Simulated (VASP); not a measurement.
# CsRuF6 (R-3m) in VASP: single point with PBE

Aim: the single point of CsRuF6 with PBE.

Everything below comes from runs of VASP 6.6.1. Logs are shortened: lines on timing, memory, paths and dates and some standing lists are left out, and cuts for length are marked.

### 1 The crystal as given

It takes space group R-3m (No. 166, trigonal). Conventional cell: a = 7.967 Å, b = 7.967 Å, c = 7.915 Å, α = 90.00°, β = 90.00°, γ = 120.00°. Cs (site symmetry -3m) is surrounded by 12 F at 3.09 to 3.24 Å. Ru (site symmetry -3m) has 6 F at 1.87 Å as nearest neighbours. F (site symmetry m) has 1 Ru at 1.87 Å as nearest neighbours.

The cell comes from a database or a generator and needn't be the stable form of this composition.

### 2 Single point, PBE, collinear spin, typed start

Input file INCAR:

```
SYSTEM = CsRuF6
PREC     = Accurate       ! precision mode
ENCUT    = 520            ! plane-wave cutoff, eV
EDIFF    = 1E-6           ! SCF threshold, eV
ISMEAR   = 0              ! smearing method
SIGMA    = 0.1            ! smearing width, eV
LREAL    = .False.        ! projectors in reciprocal space
LASPH    = .True.         ! aspherical terms in the spheres
NELM     = 150            ! most SCF steps
ALGO     = Fast           ! electronic algorithm
ISIF     = 2              ! what is computed and relaxed
LWAVE    = .False.        ! write WAVECAR
LCHARG   = .False.        ! write CHGCAR
ISPIN    = 2              ! spin polarisation
MAGMOM   = 0 1 0 0 0 0 0 0 ! initial moments
LORBIT   = 11             ! projections on sites
LMAXMIX  = 4              ! l up to which the mixer works
GGA      = PE             ! functional
NBANDS   = 46             ! bands
```

Input file KPOINTS:

```
Automatic mesh
0
Gamma
  3 3 3
  0 0 0
```

Input file POSCAR:

```
CsRuF6
1.0
    3.9837190000      2.3000010000      2.6382130000
   -3.9837190000      2.3000010000      2.6382130000
    0.0000000000     -4.6000030000      2.6382130000
Cs Ru F
1 1 6
Direct
    0.5000000000      0.5000000000      0.5000000000
    0.0000000000      0.0000000000      0.0000000000
    0.2487640000      0.2487640000      0.9185230000
    0.2487640000      0.9185230000      0.2487640000
    0.7512360000      0.0814770000      0.7512360000
    0.7512360000      0.7512360000      0.0814770000
    0.0814770000      0.7512360000      0.7512360000
    0.9185230000      0.2487640000      0.2487640000
```

Potentials or basis: VASP PAW PBE potentials, release 64 (Cs_sv, Ru_pv, F).

Started as:

```console
$ cat potpaw_PBE.64/Cs_sv/POTCAR potpaw_PBE.64/Ru_pv/POTCAR potpaw_PBE.64/F/POTCAR > POTCAR
$ mpirun -np 1 vasp_std > vasp.out
```

OUTCAR:

```text
SYSTEM = CsRuF6
   PREC = Accurate
   ENCUT = 520
   EDIFF = 1E-6
   ISMEAR = 0
   LREAL = .False.
   LASPH = .True.
   NELM = 150
   ISIF = 2
   ISPIN = 2
   LORBIT = 11
   GGA = PE

 ion  position               nearest neighbor table
   1  0.500  0.500  0.500-
   2  0.000  0.000  0.000-   3 1.87   6 1.87   5 1.87   4 1.87   7 1.87   8 1.87
   3  0.249  0.249  0.919-   2 1.87
   4  0.249  0.919  0.249-   2 1.87
   5  0.751  0.081  0.751-   2 1.87
   6  0.751  0.751  0.081-   2 1.87
   7  0.081  0.751  0.751-   2 1.87
   8  0.919  0.249  0.249-   2 1.87

  LATTYP: Found a trigonal (rhomboedric) cell.
 ALAT       =     5.3028478607
 COS(alpha) =    -0.1287275566

  Lattice vectors:

 A1 = (   3.9837190000,   2.3000010000,   2.6382130000)
 A2 = (  -3.9837190000,   2.3000010000,   2.6382130000)
 A3 = (   0.0000000000,  -4.6000030000,   2.6382130000)

Analysis of symmetry for initial positions (statically):
=====================================================================
 Subroutine PRICEL returns:
 Original cell was already a primitive cell.

 Routine SETGRP: Setting up the symmetry group for a
 trigonal (rhombohedral) supercell.

 Subroutine GETGRP returns: Found 12 space group operations
 (whereof 12 operations were pure point group operations)
 out of a pool of 12 trial point group operations.

The static configuration has the point symmetry D_3d.

Analysis of symmetry for dynamics (positions and initial velocities):
=====================================================================
 Subroutine PRICEL returns:
 Original cell was already a primitive cell.

 Routine SETGRP: Setting up the symmetry group for a
 trigonal (rhombohedral) supercell.

 Subroutine GETGRP returns: Found 12 space group operations
 (whereof 12 operations were pure point group operations)
 out of a pool of 12 trial point group operations.

The dynamic configuration has the point symmetry D_3d.

Analysis of structural, dynamic, and magnetic symmetry:
=====================================================================
 Subroutine PRICEL returns:
 Original cell was already a primitive cell.

 Routine SETGRP: Setting up the symmetry group for a
 trigonal (rhombohedral) supercell.

 Subroutine GETGRP returns: Found 12 space group operations
 (whereof 12 operations were pure point group operations)
 out of a pool of 12 trial point group operations.

The overall configuration has the point symmetry D_3d.

 Subroutine INISYM returns: Found 12 space group operations
 (whereof 12 operations are pure point group operations),
 and found     1 'primitive' translations

----------------------------------------------------------------------------------------

                                     Primitive cell

  volume of cell :     145.0367

  direct lattice vectors                    reciprocal lattice vectors
     3.983719000  2.300001000  2.638213000     0.125510861  0.072463726  0.126348160
    -3.983719000  2.300001000  2.638213000    -0.125510861  0.072463726  0.126348160
     0.000000000 -4.600003000  2.638213000     0.000000000 -0.144927452  0.126348132

  length of vectors
     5.302847302  5.302847302  5.302847861     0.192270188  0.192270188  0.192270167

  position of ions in fractional coordinates (direct lattice)
     0.500000000  0.500000000  0.500000000
     0.000000000  0.000000000  0.000000000
     0.248764000  0.248764000  0.918523000
     0.248764000  0.918523000  0.248764000
     0.751236000  0.081477000  0.751236000
     0.751236000  0.751236000  0.081477000
     0.081477000  0.751236000  0.751236000
     0.918523000  0.248764000  0.248764000

  ion indices of the primitive-cell ions
[... 39 lines left out ...]
  0.333333 -0.000000 -0.000000      6.000000
  0.333333  0.333333 -0.000000      6.000000
 -0.333333  0.333333  0.000000      6.000000
  0.333333  0.333333  0.333333      2.000000
 -0.333333  0.333333  0.333333      6.000000
   k-points           NKPTS =      6   k-points in BZ     NKDIM =      6   number of bands    NBANDS=     46
   number of dos      NEDOS =    301   number of ions     NIONS =      8
   total plane-waves  NPLWV =  64000
   dimension x,y,z NGX =    40 NGY =   40 NGZ =   40
   dimension x,y,z NGXF=    80 NGYF=   80 NGZF=   80
   ions per type =               1   1   6
   NGX,Y,Z   is equivalent  to a cutoff of  12.54, 12.54, 12.54 a.u.
   NGXF,Y,Z  is equivalent  to a cutoff of  25.08, 25.08, 25.08 a.u.
 SYSTEM =  CsRuF6
   PREC   = accura    normal or accurate (medium, high low for compatibility)
   ISTART =      0    job   : 0-new  1-cont  2-samecut
   ICHARG =      2    charge: 1-file 2-atom 10-const
   ISPIN  =      2    spin polarized calculation?
   LNONCOLLINEAR =      F non collinear calculations
   LSORBIT =      F    spin-orbit coupling
   LASPH  =      T    aspherical Exc in radial PAW
   ENCUT  =  520.0 eV  38.22 Ry    6.18 a.u.   9.86  9.86  9.86*2*pi/ulx,y,z
   NELM   =    150;   NELMIN=  2; NELMDL= -5     # of ELM steps
   EDIFF  = 0.1E-05   stopping-criterion for ELM
   LREAL  =      F    real-space projection
   EDIFFG = 0.1E-04   stopping-criterion for IOM
   NSW    =      0    number of steps for IOM
   IBRION =     -1    ionic relax: 0-MD 1-quasi-New 2-CG
   NFREE  =      0    steps in history (QN), initial steepest desc. (CG)
   ISIF   =      2    stress and relaxation
   ISYM   =      2    0-nonsym 1-usesym 2-fastsym
   POTIM  = 0.5000    time-step for ionic-motion
   TEBEG  =    0.0;   TEEND  =   0.0 temperature during run
   PSTRESS=    0.0 pullay stress
   NELECT =      65.0000    total number of electrons
   NUPDOWN=      -1.0000    fix difference up-down
   EMIN   =  10.00;   EMAX   =-10.00  energy-range for DOS
   EFERMI =   0.00;   METHOD = LEGACY
   ISMEAR =     0;   SIGMA  =   0.10  broadening in eV -4-tet -1-fermi 0-gaus
   EFERMI_NEDOS =   21; number of points for ismear=-14 and -15
   IALGO  =     68    algorithm
   IMIX   =      4    mixing-type and parameters
     AMIX     =   0.40;   BMIX     =  1.00
     AMIX_MAG =   1.60;   BMIX_MAG =  1.00
  volume/ion in A,a.u.               =      18.13       122.34
  Fermi-wavevector in a.u.,A,eV,Ry     =   1.252814  2.367475 21.354933  1.569543
  Thomas-Fermi vector in A             =   2.386697
   LORBIT       =     11    0 simple, 1 ext, 2 COOP (PROOUT), +10 PAW based schemes
   GGA     = PE    functional components
   LHFCALC =     F    Hartree Fock is set to
   AEXX    =    0.0000 exact exchange contribution
   IVDW    =     0    specifies the selected vdW correction
   LEPSILON=     F    determine dielectric tensor
   LRPA    =     F    only Hartree local field effects (RPA)
 spin polarized calculation
 RMM-DIIS sequential band-by-band and
 Gauss-broadening in eV      SIGMA  =   0.10
  energy-cutoff  :      520.00
  volume of cell :      145.04
 maximum number of plane-waves:      3917
   NGX = 19   NGY = 19   NGZ = 19

 number of electron      64.9999996 magnetization       3.0000040

 Free energy of the ion-electron system (eV)
  ---------------------------------------------------
  ext. energy  EPLUGINS =         0.00000000
  ---------------------------------------------------
  free energy    TOTEN  =       -38.31197966 eV

  energy without entropy =      -38.31197966  energy(sigma->0) =      -38.31197966

 E-fermi :  -0.9317     XC(G=0):  -8.4669

 val. band max:       -1.4394617954   @ k =   0.3333   0.3333  -0.0000
 cond. band min:      -0.0700200351   @ k =  -0.3333   0.3333   0.0000
 fundamental gap:      1.3694417603
 Fermi energy:        -0.9316892761

 spin component 1

 k-point     1 :       0.0000    0.0000    0.0000
  band No.  band energies     occupation
      1     -46.5457      1.00000
      2     -46.5188      1.00000
      3     -46.5188      1.00000
      4     -23.7019      1.00000
      5     -23.3792      1.00000
      6     -23.3792      1.00000
[... 271 lines left out ...]
     43      10.6087      0.00000
     44      11.1706      0.00000
 Fermi energy:        -0.9316892761

 spin component 2

 k-point     1 :       0.0000    0.0000    0.0000
  band No.  band energies     occupation
      1     -44.7988      1.00000
      2     -44.7563      1.00000
      3     -44.7563      1.00000
      4     -23.4716      1.00000
      5     -23.1363      1.00000
      6     -23.1363      1.00000
[... 271 lines left out ...]
     43      10.6858      0.00000
     44      11.2409      0.00000
 [bands above 44 left out]

------------------------ aborting loop because EDIFF is reached ----------------------------------------

  FORCE on cell =-STRESS in cart. coord.  units (eV):
  Direction    XX          YY          ZZ          XY          YZ          ZX
  --------------------------------------------------------------------------------------
  -------------------------------------------------------------------------------------
  Total        2.3977565      2.3977567      2.6481893      0.0000000     -0.0000003     -0.0000000
  in kB       26.4873045     26.4873068     29.2537619      0.0000000     -0.0000037     -0.0000000
  external PRESSURE =      27.4094577 kB  Pullay stress =       0.0000000 kB

 VOLUME and BASIS-vectors are now :
 -----------------------------------------------------------------------------
  energy-cutoff  :      520.00
  volume of cell :      145.04
      direct lattice vectors                 reciprocal lattice vectors
     3.983719000  2.300001000  2.638213000     0.125510861  0.072463726  0.126348160
    -3.983719000  2.300001000  2.638213000    -0.125510861  0.072463726  0.126348160
     0.000000000 -4.600003000  2.638213000     0.000000000 -0.144927452  0.126348132

 POSITION                                       TOTAL-FORCE (eV/Angst)
 -----------------------------------------------------------------------------------
      0.00000     -0.00000      3.95732         0.000000      0.000000      0.000000
      0.00000      0.00000      0.00000         0.000000      0.000000      0.000000
      0.00000     -3.08089      3.73584         0.000000      0.287837      0.216469
     -2.66813      1.54045      3.73584         0.249274     -0.143918      0.216469
      2.66813     -1.54045      4.17879        -0.249274      0.143918     -0.216469
      0.00000      3.08089      4.17879         0.000000     -0.287837     -0.216469
     -2.66813     -1.54045      4.17879         0.249274      0.143918     -0.216469
      2.66813      1.54045      3.73584        -0.249274     -0.143918      0.216469
 -----------------------------------------------------------------------------------
    total drift:                                0.000000      0.000000     -0.000000

  FREE ENERGIE OF THE ION-ELECTRON SYSTEM (eV)
  ---------------------------------------------------
  free  energy   TOTEN  =       -38.3119796611 eV

  energy  without entropy=      -38.3119796611  energy(sigma->0) =      -38.31197966

 total charge

# of ion       s       p       d       tot
------------------------------------------
    1        1.832   4.729   0.017   6.578
    2        0.377   6.440   5.482  12.300
    3        1.746   4.311   0.000   6.057
    4        1.746   4.311   0.000   6.057
    5        1.746   4.311   0.000   6.057
    6        1.746   4.311   0.000   6.057
    7        1.746   4.311   0.000   6.057
    8        1.746   4.311   0.000   6.057
--------------------------------------------------
tot         12.686  37.035   5.499  55.220

 magnetization (x)

# of ion       s       p       d       tot
------------------------------------------
    1        0.000   0.003   0.000   0.004
    2        0.005   0.013   2.073   2.091
    3        0.001   0.124   0.000   0.124
    4        0.001   0.124   0.000   0.124
    5        0.001   0.124   0.000   0.124
    6        0.001   0.124   0.000   0.124
    7        0.001   0.124   0.000   0.124
    8        0.001   0.124   0.000   0.124
--------------------------------------------------
tot          0.011   0.757   2.073   2.841
```

Wall time 2 min (1 thread of AMD EPYC 7R13 (Zen 3), shared host); peak memory 0.28 GiB.

What came out:

```yaml
Free_energy: -38.3120 eV
Pressure: 2.7 GPa
Largest_force: 0.360 eV/Å
Band_gap_on_the_k_mesh: 1.37 eV, indirect (least direct gap 1.38 eV)
Net_moment: 3.00 μB per cell
Site_moments: Cs +0.00; Ru +2.09; F +0.12 μB
Valence_electrons_inside_the_program's_atomic_spheres: Cs 6.58; Ru 12.30; F 6.06
```

Forces in eV/Å, atoms in the order of the input:
```
Cs   0.000  0.000  0.000
Ru   0.000  0.000  0.000
F    0.000  0.288  0.216
F    0.249 -0.144  0.216
F   -0.249  0.144 -0.216
F    0.000 -0.288 -0.216
F    0.249  0.144 -0.216
F   -0.249 -0.144  0.216
```

Stress tensor (GPa, compression positive):
```
2.65 0.00 0.00
0.00 2.65 0.00
0.00 0.00 2.93
```

Caveat: spin-orbit coupling is left out, which moves the levels of the heavy elements; an odd mesh through Γ misses points on the zone boundary, where band edges often lie. PBE gaps usually lie below the measured ones, often by a third to a half.
